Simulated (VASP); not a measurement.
# CsCdCl3 (R-3m) in VASP: a series of runs

The runs below take CsCdCl3 through single point, with r2SCAN.

All numbers are computed with VASP 6.6.1; they aren't measurements. Logs are shortened: lines on timing, memory, paths and dates and some standing lists are left out, and cuts for length are marked.

## (1) The cell of the first run

Symmetry: R-3m, No. 166, trigonal system. Conventional cell: a = 7.534 Å, b = 7.534 Å, c = 8.581 Å, α = 90.00°, β = 90.00°, γ = 120.00°. Within 4.7 Å of Cs (site symmetry -3m) lie 12 Cl at 3.59 to 3.77 Å and 8 Cd at 4.29 to 4.58 Å. Within 3.4 Å of Cd (site symmetry -3m) lie 6 Cl at 2.60 Å. Within 3.4 Å of Cl (site symmetry 2/m) lie 2 Cd at 2.60 Å.

## (2) Single point, r2SCAN

POSCAR

```
CsCdCl3
1.0
    5.2030187755     -0.1243042028     -0.1243042028
   -0.1243042028      5.2030187755     -0.1243042028
   -0.1243042028     -0.1243042028      5.2030187755
Cs Cd Cl
1 1 3
Direct
    0.0000000000      0.0000000000      0.0000000000
    0.5000000000      0.5000000000      0.5000000000
    0.0000000000      0.5000000000      0.5000000000
    0.5000000000      0.0000000000      0.5000000000
    0.5000000000      0.5000000000      0.0000000000
```

INCAR.step1

```
  PREC = Accurate
  ENCUT = 520
  ISMEAR = 0
  SIGMA = 0.05
  LREAL = False
  LASPH = True
  NELM = 100
  NBANDS = 29
  GGA = PE
  ALGO = Normal
  EDIFF = 1E-4
  LWAVE = True
  LCHARG = False
```

INCAR.step2

```
  PREC = Accurate
  ENCUT = 520
  EDIFF = 1E-7
  ISMEAR = 0
  SIGMA = 0.05
  LREAL = False
  LASPH = True
  NELM = 100
  ALGO = Normal
  ISIF = 2
  LWAVE = False
  LCHARG = False
  METAGGA = R2SCAN
  LMIXTAU = True
  NBANDS = 29
  ISTART = 1
```

KPOINTS

```
Automatic mesh
0
Gamma
  6 6 6
```

Potentials or basis: VASP PAW PBE potentials, release 64 (Cs_sv, Cd, Cl).

Run with:

```sh
cat potpaw_PBE.64/Cs_sv/POTCAR potpaw_PBE.64/Cd/POTCAR potpaw_PBE.64/Cl/POTCAR > POTCAR
cp INCAR.step1 INCAR
mpirun -np 1 vasp_std > vasp.out
cp INCAR.step2 INCAR
mpirun -np 1 vasp_std > vasp.out
```

OUTCAR:

```text
PREC = Accurate
   ENCUT = 520
   EDIFF = 1E-7
   ISMEAR = 0
   LREAL = False
   LASPH = True
   NELM = 100
   ISIF = 2
   METAGGA = R2SCAN
   ISTART = 1

 ion  position               nearest neighbor table
   1  0.000  0.000  0.000-
   2  0.500  0.500  0.500-   3 2.60   4 2.60   5 2.60   5 2.60   4 2.60   3 2.60
   3  0.000  0.500  0.500-   2 2.60   2 2.60
   4  0.500  0.000  0.500-   2 2.60   2 2.60
   5  0.500  0.500  0.000-   2 2.60   2 2.60

  LATTYP: Found a trigonal (rhomboedric) cell.
 ALAT       =     5.2059876534
 COS(alpha) =    -0.0471569688

  Lattice vectors:

 A1 = (   5.2030187755,  -0.1243042028,  -0.1243042028)
 A2 = (  -0.1243042028,   5.2030187755,  -0.1243042028)
 A3 = (  -0.1243042028,  -0.1243042028,   5.2030187755)

Analysis of symmetry for initial positions (statically):
=====================================================================
 Subroutine PRICEL returns:
 Original cell was already a primitive cell.

 Routine SETGRP: Setting up the symmetry group for a
 trigonal (rhombohedral) supercell.

 Subroutine GETGRP returns: Found 12 space group operations
 (whereof 12 operations were pure point group operations)
 out of a pool of 12 trial point group operations.

The static configuration has the point symmetry D_3d.

Analysis of symmetry for dynamics (positions and initial velocities):
=====================================================================
 Subroutine PRICEL returns:
 Original cell was already a primitive cell.

 Routine SETGRP: Setting up the symmetry group for a
 trigonal (rhombohedral) supercell.

 Subroutine GETGRP returns: Found 12 space group operations
 (whereof 12 operations were pure point group operations)
 out of a pool of 12 trial point group operations.

The dynamic configuration has the point symmetry D_3d.

 Subroutine INISYM returns: Found 12 space group operations
 (whereof 12 operations are pure point group operations),
 and found     1 'primitive' translations

----------------------------------------------------------------------------------------

                                     Primitive cell

  volume of cell :     140.6080

  direct lattice vectors                    reciprocal lattice vectors
     5.203018776 -0.124304203 -0.124304203     0.192421148  0.004709609  0.004709609
    -0.124304203  5.203018776 -0.124304203     0.004709609  0.192421148  0.004709609
    -0.124304203 -0.124304203  5.203018776     0.004709609  0.004709609  0.192421148

  length of vectors
     5.205987653  5.205987653  5.205987653     0.192536384  0.192536384  0.192536384

  position of ions in fractional coordinates (direct lattice)
     0.000000000  0.000000000  0.000000000
     0.500000000  0.500000000  0.500000000
     0.000000000  0.500000000  0.500000000
     0.500000000  0.000000000  0.500000000
     0.500000000  0.500000000  0.000000000

  ion indices of the primitive-cell ions
   primitive index   ion index
                 1           1
                 2           2
                 3           3
                 4           4
                 5           5

----------------------------------------------------------------------------------------

 KPOINTS: Automatic mesh

Automatic generation of k-mesh.
 Grid dimensions read from file:
 generate k-points for:    6    6    6

 Generating k-lattice:

  Cartesian coordinates                     Fractional coordinates (reciprocal lattice)
     0.032070191  0.000784935  0.000784935     0.166666667  0.000000000  0.000000000
     0.000784935  0.032070191  0.000784935     0.000000000  0.166666667  0.000000000
     0.000784935  0.000784935  0.032070191     0.000000000  0.000000000  0.166666667

  Length of vectors
     0.032089397  0.032089397  0.032089397

  Shift w.r.t. Gamma in fractional coordinates (k-lattice)
     0.000000000  0.000000000  0.000000000

 Subroutine IBZKPT returns following result:
 ===========================================

 Found     32 irreducible k-points:

 Following reciprocal coordinates:
            Coordinates               Weight
  0.000000  0.000000  0.000000      1.000000
  0.166667 -0.000000 -0.000000      6.000000
  0.333333 -0.000000  0.000000      6.000000
  0.500000  0.000000  0.000000      3.000000
  0.166667  0.166667  0.000000      6.000000
  0.333333  0.166667  0.000000     12.000000
[... 16 lines left out ...]
  0.500000  0.500000  0.166667      6.000000
 -0.333333  0.500000  0.166667     12.000000
 [... further k-points ...]
   k-points           NKPTS =     32   k-points in BZ     NKDIM =     32   number of bands    NBANDS=     29
   number of dos      NEDOS =    301   number of ions     NIONS =      5
   total plane-waves  NPLWV =  64000
   dimension x,y,z NGX =    40 NGY =   40 NGZ =   40
   dimension x,y,z NGXF=    80 NGYF=   80 NGZF=   80
   ions per type =               1   1   3
   NGX,Y,Z   is equivalent  to a cutoff of  12.77, 12.77, 12.77 a.u.
   NGXF,Y,Z  is equivalent  to a cutoff of  25.55, 25.55, 25.55 a.u.
 SYSTEM =  unknown system
   PREC   = accura    normal or accurate (medium, high low for compatibility)
   ISTART =      1    job   : 0-new  1-cont  2-samecut
   ICHARG =      0    charge: 1-file 2-atom 10-const
   ISPIN  =      1    spin polarized calculation?
   LNONCOLLINEAR =      F non collinear calculations
   LSORBIT =      F    spin-orbit coupling
   LASPH  =      T    aspherical Exc in radial PAW
   ENCUT  =  520.0 eV  38.22 Ry    6.18 a.u.   9.68  9.68  9.68*2*pi/ulx,y,z
   NELM   =    100;   NELMIN=  2; NELMDL=  0     # of ELM steps
   EDIFF  = 0.1E-06   stopping-criterion for ELM
   LREAL  =      F    real-space projection
   EDIFFG = 0.1E-05   stopping-criterion for IOM
   NSW    =      0    number of steps for IOM
   IBRION =     -1    ionic relax: 0-MD 1-quasi-New 2-CG
   NFREE  =      0    steps in history (QN), initial steepest desc. (CG)
   ISIF   =      2    stress and relaxation
   ISYM   =      2    0-nonsym 1-usesym 2-fastsym
   POTIM  = 0.5000    time-step for ionic-motion
   TEBEG  =    0.0;   TEEND  =   0.0 temperature during run
   PSTRESS=    0.0 pullay stress
   NELECT =      42.0000    total number of electrons
   NUPDOWN=      -1.0000    fix difference up-down
   EMIN   =  10.00;   EMAX   =-10.00  energy-range for DOS
   EFERMI =   0.00;   METHOD = LEGACY
   ISMEAR =     0;   SIGMA  =   0.05  broadening in eV -4-tet -1-fermi 0-gaus
   EFERMI_NEDOS =   21; number of points for ismear=-14 and -15
   IALGO  =     38    algorithm
   IMIX   =      4    mixing-type and parameters
     AMIX     =   0.40;   BMIX     =  1.00
     AMIX_MAG =   1.60;   BMIX_MAG =  1.00
  volume/ion in A,a.u.               =      28.12       189.77
  Fermi-wavevector in a.u.,A,eV,Ry     =   1.094346  2.068014 16.294239  1.197593
  Thomas-Fermi vector in A             =   2.230649
   LORBIT       =      0    0 simple, 1 ext, 2 COOP (PROOUT), +10 PAW based schemes
   METAGGA = R2SCAN    functional components
   LHFCALC =     F    Hartree Fock is set to
   AEXX    =    0.0000 exact exchange contribution
   IVDW    =     0    specifies the selected vdW correction
   LEPSILON=     F    determine dielectric tensor
   LRPA    =     F    only Hartree local field effects (RPA)
 non-spin polarized calculation
 Gauss-broadening in eV      SIGMA  =   0.05
  energy-cutoff  :      520.00
  volume of cell :      140.61
 maximum number of plane-waves:      3810
   NGX = 19   NGY = 19   NGZ = 19

 number of electron      41.9999997 magnetization

 Free energy of the ion-electron system (eV)
  ---------------------------------------------------
  ext. energy  EPLUGINS =         0.00000000
  ---------------------------------------------------
  free energy    TOTEN  =       -72.02886132 eV

  energy without entropy =      -72.02886132  energy(sigma->0) =      -72.02886132

 E-fermi :  -0.0002     XC(G=0):  -9.1755

 val. band max:       -0.2755217318   @ k =   0.5000   0.5000   0.5000
 cond. band min:       2.1798400341   @ k =   0.0000   0.0000   0.0000
 fundamental gap:      2.4553617660
 Fermi energy:        -0.0002409641

 k-point     1 :       0.0000    0.0000    0.0000
  band No.  band energies     occupation
      1     -19.7662      2.00000
      2     -14.4988      2.00000
      3     -13.9571      2.00000
      4     -13.9571      2.00000
      5      -6.9641      2.00000
      6      -6.9450      2.00000
[... 21 lines left out ...]
     28       7.8169      0.00000
     29      11.3063      0.00000

 k-point     2 :       0.1667   -0.0000   -0.0000
  band No.  band energies     occupation
      1     -19.7636      2.00000
      2     -14.4671      2.00000
      3     -13.9700      2.00000
      4     -13.9558      2.00000
      5      -6.9813      2.00000
      6      -6.9592      2.00000
[... 21 lines left out ...]
     28       8.1192      0.00000
     29      10.9888      0.00000

 k-point     3 :       0.3333   -0.0000    0.0000
  band No.  band energies     occupation
      1     -19.7583      2.00000
      2     -14.3994      2.00000
      3     -13.9986      2.00000
      4     -13.9533      2.00000
      5      -7.2575      2.00000
      6      -7.0161      2.00000
[... 21 lines left out ...]
     28       8.9050      0.00000
     29      10.0316      0.00000

 k-point     4 :       0.5000    0.0000    0.0000
  band No.  band energies     occupation
      1     -19.7556      2.00000
      2     -14.3625      2.00000
      3     -14.0151      2.00000
      4     -13.9520      2.00000
      5      -7.4218      2.00000
      6      -7.0324      2.00000
[... 597 lines left out ...]
     28       9.1622      0.00000
     29       9.7719      0.00000

 k-point    23 :       0.5000    0.5000    0.1667
  band No.  band energies     occupation
      1     -19.7467      2.00000
      2     -14.1230      2.00000
      3     -14.0626      2.00000
      4     -13.9814      2.00000
      5      -7.5587      2.00000
      6      -7.2645      2.00000
[... 21 lines left out ...]
     28       9.2793      0.00000
     29       9.4716      0.00000

 k-point    24 :      -0.3333    0.5000    0.1667
  band No.  band energies     occupation
      1     -19.7486      2.00000
      2     -14.2011      2.00000
      3     -14.0437      2.00000
      4     -13.9531      2.00000
      5      -7.4964      2.00000
      6      -7.1836      2.00000
[... 21 lines left out ...]
     28       9.4684      0.00000
     29       9.4897      0.00000

 [... further k-points ...]

------------------------ aborting loop because EDIFF is reached ----------------------------------------

  FORCE on cell =-STRESS in cart. coord.  units (eV):
  Direction    XX          YY          ZZ          XY          YZ          ZX
  --------------------------------------------------------------------------------------
  -------------------------------------------------------------------------------------
  Total        1.2972739      1.2972739      1.2972739      0.6629651      0.6629651      0.6629651
  in kB       14.7819671     14.7819671     14.7819671      7.5542480      7.5542480      7.5542480
  external PRESSURE =      14.7819671 kB  Pullay stress =       0.0000000 kB

 VOLUME and BASIS-vectors are now :
 -----------------------------------------------------------------------------
  energy-cutoff  :      520.00
  volume of cell :      140.61
      direct lattice vectors                 reciprocal lattice vectors
     5.203018776 -0.124304203 -0.124304203     0.192421148  0.004709609  0.004709609
    -0.124304203  5.203018776 -0.124304203     0.004709609  0.192421148  0.004709609
    -0.124304203 -0.124304203  5.203018776     0.004709609  0.004709609  0.192421148

 POSITION                                       TOTAL-FORCE (eV/Angst)
 -----------------------------------------------------------------------------------
      0.00000      0.00000      0.00000        -0.000000     -0.000000      0.000000
      2.47721      2.47721      2.47721         0.000000      0.000000      0.000000
     -0.12430      2.53936      2.53936        -0.000000     -0.000000      0.000000
      2.53936     -0.12430      2.53936        -0.000000     -0.000000     -0.000000
      2.53936      2.53936     -0.12430         0.000000     -0.000000      0.000000
 -----------------------------------------------------------------------------------
    total drift:                                0.000000      0.000000     -0.000000

  FREE ENERGIE OF THE ION-ELECTRON SYSTEM (eV)
  ---------------------------------------------------
  free  energy   TOTEN  =       -72.0288613229 eV

  energy  without entropy=      -72.0288613229  energy(sigma->0) =      -72.02886132
```

Run time: 5.6 min. Hardware: 1 thread of Intel Xeon Platinum 8488C (Sapphire Rapids), shared host; peak memory 0.33 GiB.

Results:

```
Free energy            : -72.0289 eV
Pressure               : 1.5 GPa
Band gap on the k mesh : 2.46 eV (least direct gap 2.90 eV)
```

Levels at points of the mesh, in eV from the valence-band top:
| k point | band 18 | band 19 | band 20 | band 21 | band 22 | band 23 | band 24 | band 25 |
| --- | --- | --- | --- | --- | --- | --- | --- | --- |
| (0.00, 0.00, 0.00) | -0.94 | -0.65 | -0.65 | -0.44 | 2.46 | 6.65 | 6.66 | 6.66 |
| (0.50, 0.00, 0.00) | -1.03 | -0.98 | -0.93 | -0.72 | 5.03 | 7.85 | 7.95 | 8.54 |
| (0.50, 0.50, 0.00) | -1.11 | -1.07 | -0.36 | -0.02 | 6.88 | 7.89 | 8.21 | 8.55 |
| (0.50, 0.50, 0.50) | -0.36 | -0.28 | 0.00 | 0.00 | 6.23 | 6.82 | 6.82 | 8.39 |

Caveat: the PAW data sets were made with another functional, which shifts forces and pressure a little; spin-orbit coupling is left out, which moves the levels of the heavy elements. A k mesh can miss the band edges.

## (3) Single point, r2SCAN

Changes to POSCAR since step 2:

```diff
@@ -2,5 +2,5 @@
 1.0
-    5.2030187755     -0.1243042028     -0.1243042028
-   -0.1243042028      5.2030187755     -0.1243042028
-   -0.1243042028     -0.1243042028      5.2030187755
+    5.2034520106      0.1351545977      0.1351545977
+    0.1351545977      5.2034520106      0.1351545977
+    0.1351545977      0.1351545977      5.2034520106
 Cs Cd Cl
```

INCAR.step1

```
  ALGO = Normal
  EDIFF = 1E-4
  ENCUT = 520
  GGA = PE
  ISMEAR = 0
  LASPH = T
  LCHARG = F
  LREAL = F
  LWAVE = T
  NBANDS = 29
  NELM = 60
  PREC = Accurate
  SIGMA = 0.05
```

INCAR.step2

```
  ALGO = Normal
  EDIFF = 1E-7
  ENCUT = 520
  ISIF = 2
  ISMEAR = 0
  ISTART = 1
  LASPH = T
  LCHARG = F
  LMIXTAU = T
  LREAL = F
  LWAVE = F
  METAGGA = R2SCAN
  NBANDS = 29
  NELM = 60
  PREC = Accurate
  SIGMA = 0.05
```

KPOINTS

```
k-points
0
Gamma
  6 6 6
```

Potentials or basis: VASP PAW PBE potentials, release 64 (Cs_sv, Cd, Cl).

Run with:

```sh
cat potpaw_PBE.64/Cs_sv/POTCAR potpaw_PBE.64/Cd/POTCAR potpaw_PBE.64/Cl/POTCAR > POTCAR
cp INCAR.step1 INCAR
mpirun -np 1 vasp_std > vasp.out
cp INCAR.step2 INCAR
mpirun -np 1 vasp_std > vasp.out
```

Wall time 6 min (1 thread of Intel Xeon Platinum 8488C (Sapphire Rapids), shared host); peak memory 0.33 GiB.

It converged, with:

- Free energy: -72.0210 eV
- Pressure: 1.5 GPa
- Band gap on the k mesh: 2.44 eV (least direct gap 2.93 eV)

Stress tensor (GPa, compression positive):
```
 1.49 -0.84 -0.84
-0.84  1.49 -0.84
-0.84 -0.84  1.49
```

Levels at points of the mesh, in eV from the valence-band top:
```csv
k point,band 17,band 18,band 19,band 20,band 21,band 22,band 23,band 24,band 25,band 26
"(0.00, 0.00, 0.00)",-1.05,-0.85,-0.83,-0.49,-0.49,2.44,6.63,6.65,6.65,7.94
"(0.50, 0.00, 0.00)",-1.17,-1.07,-0.99,-0.93,-0.71,5.01,7.82,7.92,8.59,8.90
"(0.50, 0.50, 0.00)",-1.13,-1.13,-1.07,-0.37,-0.02,6.86,7.88,8.16,8.54,8.84
"(0.50, 0.50, 0.50)",-0.35,-0.35,-0.35,0.00,0.00,6.40,6.40,7.03,8.36,8.78
```

Caveat: the PAW data sets were made with another functional, which shifts forces and pressure a little; spin-orbit coupling is left out, which moves the levels of the heavy elements. A k mesh can miss the band edges.
